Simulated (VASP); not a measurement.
# Shielding tensors and field gradients of AlHO2 (Bohmite), part 3 of 3

What are the shielding tensors of AlHO2 (Bohmite)? The cell has space group Cmc2_1. The start is a cell from a database of measured crystal structures.

VASP 6.6.1, plane waves and PAW; the level of theory is named at each step.

So far. Step 2 (Ground state): The cell has a gap of 5.29 eV on this mesh. Forces of up to 3.9 eV/Å remain in these settings, so the given coordinates are far from this level's minimum.

### Step 3. Shielding tensors (continued)

Level of this step: chemical shifts by linear response (GIPAW), LDA; plane waves and PAW (Al, O, H) (VASP).

OUTCAR, selected parts (step 3):

```text
 Found     84 irreducible k-points:

   k-points           NKPTS =     84   k-points in BZ     NKDIM =     84   number of bands    NBANDS=     24

   dimension x,y,z NGX =    50 NGY =   50 NGZ =   30
   dimension x,y,z NGXF=   100 NGYF=  100 NGZF=   60

   ENCUT  =  560.0 eV  41.16 Ry    6.42 a.u.  12.13 12.13  7.16*2*pi/ulx,y,z

   NELECT =      32.0000    total number of electrons

  Total       -2.0482129      1.9625621      1.5974557      0.0000000      0.0000000      0.0000000
  in kB      -50.2676443     48.1655857     39.2050734      0.0000000      0.0000000      0.0000000
  external PRESSURE =      12.3676716 kB  Pullay stress =       0.0000000 kB

  energy-cutoff  :      560.00
  volume of cell :       65.28
      direct lattice vectors                 reciprocal lattice vectors
     1.438000000 -6.120000000  0.000000000     0.347705146 -0.081699346  0.000000000
     1.438000000  6.120000000  0.000000000     0.347705146  0.081699346  0.000000000
     0.000000000  0.000000000  3.709000000     0.000000000  0.000000000  0.269614451

 POSITION                                       TOTAL-FORCE (eV/Angst)
 -----------------------------------------------------------------------------------
      1.43800     -2.24482      2.78175         0.000000      0.446321     -0.909523
      1.43800      2.24482      0.92725         0.000000     -0.446321     -0.909523
      1.43800      5.11877      2.72389         0.000000     -3.121284     -2.309885
      1.43800     -5.11877      0.86939         0.000000      3.121284     -2.309885
      1.43800      2.56918      2.71239         0.000000      0.351143      0.906169
      1.43800     -2.56918      0.85789         0.000000     -0.351143      0.906169
      1.43800      5.87275      3.26540         0.000000      2.851521      2.313239
      1.43800     -5.87275      1.41090         0.000000     -2.851521      2.313239
 -----------------------------------------------------------------------------------
    total drift:                               -0.000000     -0.000000     -0.000178

 Electric field gradients after diagonalization (V/A^2)
 (convention: |V_zz| > |V_xx| > |V_yy|)
----------------------------------------------------------------------
 ion       V_xx      V_yy      V_zz     asymmetry (V_yy - V_xx)/ V_zz
----------------------------------------------------------------------
   1      -6.945    -0.752     7.696       0.805
   2      -6.945    -0.752     7.696       0.805
   3     -68.242   -16.459    84.701       0.611
   4     -68.242   -16.459    84.701       0.611
   5     -12.339    -6.318    18.657       0.323
   6     -12.339    -6.318    18.657       0.323
   7     -26.909   -25.936    52.845       0.018
   8     -26.909   -25.936    52.845       0.018
----------------------------------------------------------------------

  ORBITAL MAGNETIC SUSCEPTIBILITY, excluding core contribution
 -------------------------------------------------------------
  Approximate magnetic susceptibility, pGv (10^-6 cm^3/mole)
     1        -39.902030          0.000000          0.000000
     2          0.000000        -40.424878          0.000000
     3          0.000000          0.000000        -40.500764
 -------------------------------------------------------------
  Approximate magnetic susceptibility, vGv (10^-6 cm^3/mole)
     1        -39.370072          0.000000          0.000000
     2          0.000000        -39.904128          0.000000
     3          0.000000          0.000000        -40.275888

  CSA tensor (J. Mason, Solid State Nucl. Magn. Reson. 2, 285 (1993))
  for chemical shielding  (including the isotropic core contribution)

  BDIR labels direction of applied magnetic field (i.e. B0)
  For BDIR==1, B0 along x-axis, etc.
  Induced field listed along cartesian directions for each BDIR
 ------------------------------------------------------------------------------------------
                 EXCLUDING G=0 CONTRIBUTION              INCLUDING G=0 CONTRIBUTION
 ------------------------------------------------------------------------------------------
  ion  BDIR            X           Y           Z                X           Y           Z
          (   iso_shield        span        skew ) (   iso_shield        span        skew )
 ------------------------------------------------------------------------------------------
    1     1     531.5302      0.0000      0.0000         541.3694      0.0000      0.0000
          2       0.0000    529.8474     -5.5603           0.0000    539.7981     -5.5603
          3       0.0000     -3.2282    537.1406           0.0000     -3.2282    547.1074
          (     532.8394     11.4205      0.3439 ) (     542.7583     11.4309      0.3645 )

    2     1     531.5302      0.0000      0.0000         541.3694      0.0000      0.0000
          2       0.0000    529.8474      5.5603           0.0000    539.7981      5.5603
          3       0.0000      3.2282    537.1406           0.0000      3.2282    547.1074
          (     532.8394     11.4205      0.3439 ) (     542.7583     11.4309      0.3645 )

    3     1     214.5562      0.0000      0.0000         224.3954      0.0000      0.0000
          2       0.0000    229.3354     -1.2981           0.0000    239.2860     -1.2981
          3       0.0000    -10.1044    203.5256           0.0000    -10.1044    213.4923
          (     215.8057     28.2163      0.1328 ) (     225.7246     28.2016      0.1414 )

    4     1     214.5562      0.0000      0.0000         224.3954      0.0000      0.0000
          2       0.0000    229.3354      1.2981           0.0000    239.2860      1.2981
          3       0.0000     10.1044    203.5256           0.0000     10.1044    213.4923
          (     215.8057     28.2163      0.1328 ) (     225.7246     28.2016      0.1414 )

    5     1     153.8564      0.0000      0.0000         163.6956      0.0000      0.0000
          2       0.0000    143.1095     -0.3278           0.0000    153.0602     -0.3278
          3       0.0000      3.6611    168.0218           0.0000      3.6611    177.9885
          (     154.9959     25.1342      0.1360 ) (     164.9148     25.1503      0.1454 )

    6     1     153.8564      0.0000      0.0000         163.6956      0.0000      0.0000
          2       0.0000    143.1095      0.3278           0.0000    153.0602      0.3278
          3       0.0000     -3.6611    168.0218           0.0000     -3.6611    177.9885
          (     154.9959     25.1342      0.1360 ) (     164.9148     25.1503      0.1454 )

    7     1       5.9653      0.0000      0.0000          15.8045      0.0000      0.0000
          2       0.0000     25.6996     13.9383           0.0000     35.6502     13.9383
          3       0.0000     13.1499     16.9216           0.0000     13.1499     26.8884
          (      16.1955     29.5828      0.9251 ) (      26.1144     29.6998      0.9172 )

    8     1       5.9653      0.0000      0.0000          15.8045      0.0000      0.0000
          2       0.0000     25.6996    -13.9383           0.0000     35.6502    -13.9383
          3       0.0000    -13.1499     16.9216           0.0000    -13.1499     26.8884
          (      16.1955     29.5828      0.9251 ) (      26.1144     29.6998      0.9172 )
 ------------------------------------------------------------------------------------------

[... 4 parts as in an earlier step ...]

[... 2 further parts left out ...]
```

The atoms bear forces, and field gradients depend strongly on their positions.

Numbers from this step:

* free energy (TOTEN): -56.9766 eV
* Fermi energy: 3.133 eV
* pressure: 1.237 GPa
* least direct gap on the k-mesh: 5.300 eV

Valence and core; the G = 0 term is that of a spherical sample. NMR shielding, by row:

| atom | isotropic shielding (ppm) | span (ppm) | skew | isotropic shielding without the G = 0 term (ppm) |
| --- | --- | --- | --- | --- |
| Al1 | 542.8 | 11.43 | 0.3645 | 532.8 |
| Al2 | 542.8 | 11.43 | 0.3645 | 532.8 |
| O3 | 225.7 | 28.2 | 0.1414 | 215.8 |
| O4 | 225.7 | 28.2 | 0.1414 | 215.8 |
| O5 | 164.9 | 25.15 | 0.1454 | 155 |
| O6 | 164.9 | 25.15 | 0.1454 | 155 |
| H7 | 26.11 | 29.7 | 0.9172 | 16.2 |
| H8 | 26.11 | 29.7 | 0.9172 | 16.2 |

Ordered as |Vzz| ≥ |Vxx| ≥ |Vyy|, the program's way. Electric field gradients, by row:

| atom | Vxx (V/Å²) | Vyy (V/Å²) | Vzz (V/Å²) | asymmetry |
| --- | --- | --- | --- | --- |
| Al1 | -6.945 | -0.752 | 7.696 | 0.805 |
| Al2 | -6.945 | -0.752 | 7.696 | 0.805 |
| O3 | -68.24 | -16.46 | 84.7 | 0.611 |
| O4 | -68.24 | -16.46 | 84.7 | 0.611 |
| O5 | -12.34 | -6.318 | 18.66 | 0.323 |
| O6 | -12.34 | -6.318 | 18.66 | 0.323 |
| H7 | -26.91 | -25.94 | 52.84 | 0.018 |
| H8 | -26.91 | -25.94 | 52.84 | 0.018 |

### Step 4. What came out

```json
{"Al, isotropic shielding": "542.8 ppm", "O, isotropic shielding": "164.9, 225.7 ppm", "H, isotropic shielding": "26.1 ppm"}
```

At LDA the isotropic shieldings are Al 542.8 ppm; O 164.9, 225.7 ppm; H 26.1 ppm. The widest tensor is that of H7, with a span (largest less smallest principal value) of 29.7 ppm. The largest field gradient is Vzz = 84.7 V/Å² at O3. Shifts were not obtained, since a shift is the shielding of a reference compound, computed alike, less these values; differences between sites of one element need no reference, and the more shielded site has the lower shift. The G = 0 term is the part set by the sample's shape, taken here for a sphere. No finer mesh was run, so convergence in it isn't shown. VASP's guide advises NLSPLINE for shieldings, which this input doesn't set; the effect wasn't tested. Where the functional isn't the one that the data sets were made with, the shieldings hold that mismatch too. The cell has space group Cmc2_1. The atoms weren't relaxed and carry forces of up to 3.9 eV/Å at LDA in the first shielding run, so the numbers belong to the given coordinates, and a relaxation would change them. So large a force or stress means that the given cell is far from the equilibrium of this level, whether by faulty coordinates, another magnetic state or phase, or the functional; the values can't be taken for those of the compound at rest.

Wall times of the underlying runs (VASP, LDA, AlHO2, 8 atoms), all on 4 MPI ranks of Intel Xeon 6975P-C (Granite Rapids), shared host:

| run | k-mesh | cutoff | wall time |
| --- | --- | --- | --- |
| SCF | 7×7×5 | 520 eV | 15 s |
| NMR shieldings and field gradients | 8×8×6 | 560 eV | 13 min |

[Lines on the potential files, build, host, timing and source positions are cut from VASP's logs without a mark.]

[Logs are printed without paths, hosts, clocks, repeated set-up lines and the standing remarks that a program may print on its own settings, such as how far it seeks lower states.]

[Hosts, paths, dates, database ids (printed as entryN), source tags and the programs' standing remarks are cut or masked in the printed files.]
